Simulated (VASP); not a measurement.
A run of VASP 6.6.1 is set up as follows.

The input INCAR:

```
SYSTEM = NbTc
  ALGO = Normal
  EDIFF = 1E-6
  ENCUT = 520
  GGA = PS
  ISIF = 2
  ISMEAR = -1
  LASPH = .True.
  LCHARG = .True.
  LELF = .True.
  LREAL = .False.
  LVHAR = .True.
  LWAVE = .False.
  NBANDS = 20
  NELM = 100
  PREC = Accurate
  SIGMA = 0.1
```

KPOINTS

```
k-points
0
Gamma
  9 9 5
  0 0 0
```

Contents of POSCAR:

```
NbTc
1.0
    1.5933300000     -2.2983900000      0.0000000000
    1.5933300000      2.2983900000      0.0000000000
    0.0000000000      0.0000000000      4.4144700000
Nb Tc
1 1
Direct
    0.0000000000      0.0000000000      0.0000000000
    0.5000000000      0.5000000000      0.5000000000
```

Potentials or basis: VASP PAW PBE potentials, release 64 (Nb_sv, Tc_pv).

Command:

```console
$ cat potpaw_PBE.64/Nb_sv/POTCAR potpaw_PBE.64/Tc_pv/POTCAR > POTCAR
$ mpirun -np 1 vasp_std > vasp.out
```

Q: Predict the pressure.

A: -8.1 GPa.

Q: What does it give for the band gap on the k mesh?

A: None (metal or under the smearing width).

Stress tensor (GPa, compression positive):
```
-8.15  0.00  0.00
 0.00 -6.70  0.00
 0.00  0.00 -9.30
```

Caveat: the PAW data sets were made with another functional, which shifts forces and pressure a little.

Cost: the PBEsol single point behind this (2 atoms in its input) took 30 s of wall time on one MPI rank of AMD EPYC 9R14 (Zen 4). The host was shared with other jobs, which can slow a run.
